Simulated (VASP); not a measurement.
# Co3W (Pm-3m) in VASP: a series of runs

Runs on Co3W. Level: PBEsol. Tasks: single point.

All numbers are computed with VASP 6.6.1; they aren't measurements. Logs are shortened: lines on timing, memory, paths and dates and some standing lists are left out, and cuts for length are marked.

### 1 The cell of the first run

It takes space group Pm-3m (No. 221, cubic). The conventional cell has a = 3.551 Å, b = 3.551 Å, c = 3.551 Å, α = 90.00°, β = 90.00°, γ = 90.00°. Co (site symmetry 4/mmm) has 8 Co at 2.51 Å and 4 W at 2.51 Å within 3.3 Å. Within 3.3 Å of W (site symmetry m-3m) lie 12 Co at 2.51 Å.

### 2 Single point, PBEsol, collinear spin, ferromagnetic start

INCAR

```
SYSTEM = Co3W
ALGO     = Normal         ! electronic algorithm
EDIFF    = 1E-6           ! SCF threshold, eV
ENCUT    = 520            ! plane-wave cutoff, eV
GGA      = PS             ! functional
ISIF     = 2              ! what is computed and relaxed
ISMEAR   = 0              ! smearing method
ISPIN    = 2              ! spin polarisation
LASPH    = .True.         ! aspherical terms in the spheres
LCHARG   = .False.        ! write CHGCAR
LMAXMIX  = 4              ! l up to which the mixer works
LORBIT   = 11             ! projections on sites
LREAL    = .False.        ! projectors in reciprocal space
LWAVE    = .False.        ! write WAVECAR
MAGMOM   = -0.24 -0.24 -0.24 0 ! initial moments
NBANDS   = 32             ! bands
NELM     = 150            ! most SCF steps
PREC     = Accurate       ! precision mode
SIGMA    = 0.1            ! smearing width, eV
```

KPOINTS

```
k-points
0
Gamma
  12 12 12
  0 0 0
```

POSCAR

```
Co3W
1.0
    3.5505645536      0.0000000000      0.0000000000
    0.0000000000      3.5505645536      0.0000000000
    0.0000000000      0.0000000000      3.5505645536
Co W
3 1
Direct
    0.5000000000      0.5000000000      0.0000000000
    0.5000000000      0.0000000000      0.5000000000
    0.0000000000      0.5000000000      0.5000000000
    0.0000000000      0.0000000000      0.0000000000
```

Potentials or basis: VASP PAW PBE potentials, release 64 (Co, W_sv).

Run with:

```console
cat potpaw_PBE.64/Co/POTCAR potpaw_PBE.64/W_sv/POTCAR > POTCAR
mpirun -np 1 vasp_std > vasp.out
```

OUTCAR:

```text
SYSTEM = Co3W
   EDIFF = 1E-6
   ENCUT = 520
   GGA = PS
   ISIF = 2
   ISMEAR = 0
   ISPIN = 2
   LASPH = .True.
   LORBIT = 11
   LREAL = .False.
   NELM = 150
   PREC = Accurate

 ion  position               nearest neighbor table
   1  0.500  0.500  0.000-   2 2.51   3 2.51   4 2.51   2 2.51   3 2.51   2 2.51   4 2.51   2 2.51
                             3 2.51   4 2.51   3 2.51   4 2.51
   2  0.500  0.000  0.500-   1 2.51   3 2.51   4 2.51   1 2.51   4 2.51   1 2.51   3 2.51   1 2.51
                             3 2.51   4 2.51   4 2.51   3 2.51
   3  0.000  0.500  0.500-   1 2.51   2 2.51   4 2.51   1 2.51   4 2.51   2 2.51   4 2.51   4 2.51
                             1 2.51   2 2.51   1 2.51   2 2.51
   4  0.000  0.000  0.000-   1 2.51   2 2.51   3 2.51   2 2.51   3 2.51   1 2.51   3 2.51   3 2.51
                             1 2.51   2 2.51   2 2.51   1 2.51

  LATTYP: Found a simple cubic cell.
 ALAT       =     3.5505645536

  Lattice vectors:

 A1 = (   3.5505645536,   0.0000000000,   0.0000000000)
 A2 = (   0.0000000000,   3.5505645536,   0.0000000000)
 A3 = (   0.0000000000,   0.0000000000,   3.5505645536)

Analysis of symmetry for initial positions (statically):
=====================================================================
 Subroutine PRICEL returns:
 Original cell was already a primitive cell.

 Routine SETGRP: Setting up the symmetry group for a
 simple cubic supercell.

 Subroutine GETGRP returns: Found 48 space group operations
 (whereof 48 operations were pure point group operations)
 out of a pool of 48 trial point group operations.

The static configuration has the point symmetry O_h .

Analysis of symmetry for dynamics (positions and initial velocities):
=====================================================================
 Subroutine PRICEL returns:
 Original cell was already a primitive cell.

 Routine SETGRP: Setting up the symmetry group for a
 simple cubic supercell.

 Subroutine GETGRP returns: Found 48 space group operations
 (whereof 48 operations were pure point group operations)
 out of a pool of 48 trial point group operations.

The dynamic configuration has the point symmetry O_h .

Analysis of structural, dynamic, and magnetic symmetry:
=====================================================================
 Subroutine PRICEL returns:
 Original cell was already a primitive cell.

 Routine SETGRP: Setting up the symmetry group for a
 simple cubic supercell.

 Subroutine GETGRP returns: Found 48 space group operations
 (whereof 48 operations were pure point group operations)
 out of a pool of 48 trial point group operations.

The overall configuration has the point symmetry O_h .

 Subroutine INISYM returns: Found 48 space group operations
 (whereof 48 operations are pure point group operations),
 and found     1 'primitive' translations

----------------------------------------------------------------------------------------

                                     Primitive cell

  volume of cell :      44.7602

  direct lattice vectors                    reciprocal lattice vectors
     3.550564554  0.000000000  0.000000000     0.281645351  0.000000000  0.000000000
     0.000000000  3.550564554  0.000000000     0.000000000  0.281645351  0.000000000
     0.000000000  0.000000000  3.550564554     0.000000000  0.000000000  0.281645351

  length of vectors
     3.550564554  3.550564554  3.550564554     0.281645351  0.281645351  0.281645351

  position of ions in fractional coordinates (direct lattice)
     0.500000000  0.500000000  0.000000000
     0.500000000  0.000000000  0.500000000
     0.000000000  0.500000000  0.500000000
     0.000000000  0.000000000  0.000000000

  ion indices of the primitive-cell ions
   primitive index   ion index
                 1           1
                 2           2
                 3           3
                 4           4

----------------------------------------------------------------------------------------

 KPOINTS: k-points

Automatic generation of k-mesh.
 Grid dimensions read from file:
 generate k-points for:   12   12   12

 Generating k-lattice:

  Cartesian coordinates                     Fractional coordinates (reciprocal lattice)
     0.023470446  0.000000000  0.000000000     0.083333333  0.000000000  0.000000000
     0.000000000  0.023470446  0.000000000     0.000000000  0.083333333  0.000000000
     0.000000000  0.000000000  0.023470446     0.000000000  0.000000000  0.083333333

  Length of vectors
     0.023470446  0.023470446  0.023470446

  Shift w.r.t. Gamma in fractional coordinates (k-lattice)
     0.000000000  0.000000000  0.000000000

 Subroutine IBZKPT returns following result:
 ===========================================

 Found     84 irreducible k-points:

 Following reciprocal coordinates:
            Coordinates               Weight
  0.000000  0.000000  0.000000      1.000000
  0.083333  0.000000  0.000000      6.000000
  0.166667  0.000000  0.000000      6.000000
  0.250000  0.000000  0.000000      6.000000
  0.333333  0.000000  0.000000      6.000000
  0.416667  0.000000  0.000000      6.000000
[... 16 lines left out ...]
  0.333333  0.333333  0.000000     12.000000
  0.416667  0.333333  0.000000     24.000000
 [... further k-points ...]
   k-points           NKPTS =     84   k-points in BZ     NKDIM =     84   number of bands    NBANDS=     32
   number of dos      NEDOS =    301   number of ions     NIONS =      4
   total plane-waves  NPLWV =  21952
   dimension x,y,z NGX =    28 NGY =   28 NGZ =   28
   dimension x,y,z NGXF=    56 NGYF=   56 NGZF=   56
   ions per type =               3   1
   NGX,Y,Z   is equivalent  to a cutoff of  13.11, 13.11, 13.11 a.u.
   NGXF,Y,Z  is equivalent  to a cutoff of  26.22, 26.22, 26.22 a.u.
 SYSTEM =  Co3W
   PREC   = accura    normal or accurate (medium, high low for compatibility)
   ISTART =      0    job   : 0-new  1-cont  2-samecut
   ICHARG =      2    charge: 1-file 2-atom 10-const
   ISPIN  =      2    spin polarized calculation?
   LNONCOLLINEAR =      F non collinear calculations
   LSORBIT =      F    spin-orbit coupling
   LASPH  =      T    aspherical Exc in radial PAW
   ENCUT  =  520.0 eV  38.22 Ry    6.18 a.u.   6.60  6.60  6.60*2*pi/ulx,y,z
   NELM   =    150;   NELMIN=  2; NELMDL= -5     # of ELM steps
   EDIFF  = 0.1E-05   stopping-criterion for ELM
   LREAL  =      F    real-space projection
   EDIFFG = 0.1E-04   stopping-criterion for IOM
   NSW    =      0    number of steps for IOM
   IBRION =     -1    ionic relax: 0-MD 1-quasi-New 2-CG
   NFREE  =      0    steps in history (QN), initial steepest desc. (CG)
   ISIF   =      2    stress and relaxation
   ISYM   =      2    0-nonsym 1-usesym 2-fastsym
   POTIM  = 0.5000    time-step for ionic-motion
   TEBEG  =    0.0;   TEEND  =   0.0 temperature during run
   PSTRESS=    0.0 pullay stress
   NELECT =      41.0000    total number of electrons
   NUPDOWN=      -1.0000    fix difference up-down
   EMIN   =  10.00;   EMAX   =-10.00  energy-range for DOS
   EFERMI =   0.00;   METHOD = LEGACY
   ISMEAR =     0;   SIGMA  =   0.10  broadening in eV -4-tet -1-fermi 0-gaus
   EFERMI_NEDOS =   21; number of points for ismear=-14 and -15
   IALGO  =     38    algorithm
   IMIX   =      4    mixing-type and parameters
     AMIX     =   0.40;   BMIX     =  1.00
     AMIX_MAG =   1.60;   BMIX_MAG =  1.00
  volume/ion in A,a.u.               =      11.19        75.51
  Fermi-wavevector in a.u.,A,eV,Ry     =   1.589908  3.004491 34.392915  2.527808
  Thomas-Fermi vector in A             =   2.688685
   LORBIT       =     11    0 simple, 1 ext, 2 COOP (PROOUT), +10 PAW based schemes
   GGA     = PS    functional components
   LHFCALC =     F    Hartree Fock is set to
   AEXX    =    0.0000 exact exchange contribution
   IVDW    =     0    specifies the selected vdW correction
   LEPSILON=     F    determine dielectric tensor
   LRPA    =     F    only Hartree local field effects (RPA)
 spin polarized calculation
 Gauss-broadening in eV      SIGMA  =   0.10
  energy-cutoff  :      520.00
  volume of cell :       44.76
 maximum number of plane-waves:      1228
 NGX is ok and might be reduce to    28
   NGX = 13   NGY = 13   NGZ = 13

 number of electron      41.0000009 magnetization       0.0030821

 number of electron      41.0000009 magnetization      -0.0002403

 Free energy of the ion-electron system (eV)
  ---------------------------------------------------
  ext. energy  EPLUGINS =         0.00000000
  ---------------------------------------------------
  free energy    TOTEN  =       -37.40005497 eV

  energy without entropy =      -37.37775700  energy(sigma->0) =      -37.38890599

 E-fermi :  11.6184     XC(G=0): -14.1104

 val. band max:       11.6167209799   @ k =   0.2500   0.0000   0.0000
 cond. band min:      11.6227227868   @ k =   0.0833   0.0833   0.0000
 fundamental gap:      0.0060018069
 Fermi energy:        11.6183595563

 spin component 1

 k-point     1 :       0.0000    0.0000    0.0000
  band No.  band energies     occupation
      1     -62.7976      1.00000
      2     -26.9981      1.00000
      3     -26.9981      1.00000
      4     -26.9981      1.00000
      5       1.9845      1.00000
      6       5.5169      1.00000
[... 829 lines left out ...]
     31      24.2147      0.00000
     32      24.4527      0.00000

 [... further k-points ...]

 spin component 2

 k-point     1 :       0.0000    0.0000    0.0000
  band No.  band energies     occupation
      1     -62.7976      1.00000
      2     -26.9981      1.00000
      3     -26.9981      1.00000
      4     -26.9981      1.00000
      5       1.9845      1.00000
      6       5.5169      1.00000
[... 829 lines left out ...]
     31      24.2147      0.00000
     32      24.4526      0.00000

 [... further k-points ...]
[... 5 lines left out ...]
  --------------------------------------------------------------------------------------
  -------------------------------------------------------------------------------------
  Total       -0.1416747     -0.1416747     -0.1416747     -0.0000000      0.0000000     -0.0000000
  in kB       -5.0711984     -5.0711984     -5.0711984     -0.0000000      0.0000000     -0.0000000
  external PRESSURE =      -5.0711984 kB  Pullay stress =       0.0000000 kB

 VOLUME and BASIS-vectors are now :
 -----------------------------------------------------------------------------
  energy-cutoff  :      520.00
  volume of cell :       44.76
      direct lattice vectors                 reciprocal lattice vectors
     3.550564554  0.000000000  0.000000000     0.281645351  0.000000000  0.000000000
     0.000000000  3.550564554  0.000000000     0.000000000  0.281645351  0.000000000
     0.000000000  0.000000000  3.550564554     0.000000000  0.000000000  0.281645351

 POSITION                                       TOTAL-FORCE (eV/Angst)
 -----------------------------------------------------------------------------------
      1.77528      1.77528      0.00000         0.000000      0.000000      0.000000
      1.77528      0.00000      1.77528         0.000000      0.000000      0.000000
      0.00000      1.77528      1.77528         0.000000      0.000000      0.000000
      0.00000      0.00000      0.00000         0.000000      0.000000      0.000000
 -----------------------------------------------------------------------------------
    total drift:                                0.000000      0.000000      0.000000

  FREE ENERGIE OF THE ION-ELECTRON SYSTEM (eV)
  ---------------------------------------------------
  free  energy   TOTEN  =       -37.4000549729 eV

  energy  without entropy=      -37.3777570016  energy(sigma->0) =      -37.38890599

 total charge

# of ion       s       p       d       tot
------------------------------------------
    1        0.522   0.618   7.389   8.529
    2        0.522   0.618   7.389   8.529
    3        0.522   0.618   7.389   8.529
    4        2.455   6.347   3.312  12.114
--------------------------------------------------
tot          4.022   8.200  25.479  37.700

 magnetization (x)

# of ion       s       p       d       tot
------------------------------------------
    1       -0.000  -0.000  -0.000  -0.000
    2       -0.000  -0.000  -0.000  -0.000
    3       -0.000  -0.000  -0.000  -0.000
    4        0.000   0.000   0.000   0.000
--------------------------------------------------
tot         -0.000  -0.000  -0.000  -0.000
```

It took 2.3 min on 1 thread of Intel Xeon 8481C, shared host; peak memory 0.3 GiB.

Results:

```
Free energy                                           : -37.4001 eV
Pressure                                              : -0.5 GPa
Net moment                                            : 0.00 μB per cell
Valence electrons inside the program's atomic spheres : Co 8.53; W 12.11
```

Caveat: the PAW data sets were made with another functional, which shifts forces and pressure a little; spin-orbit coupling is left out, which moves the levels of the heavy elements.

[end of part 1 of 2]
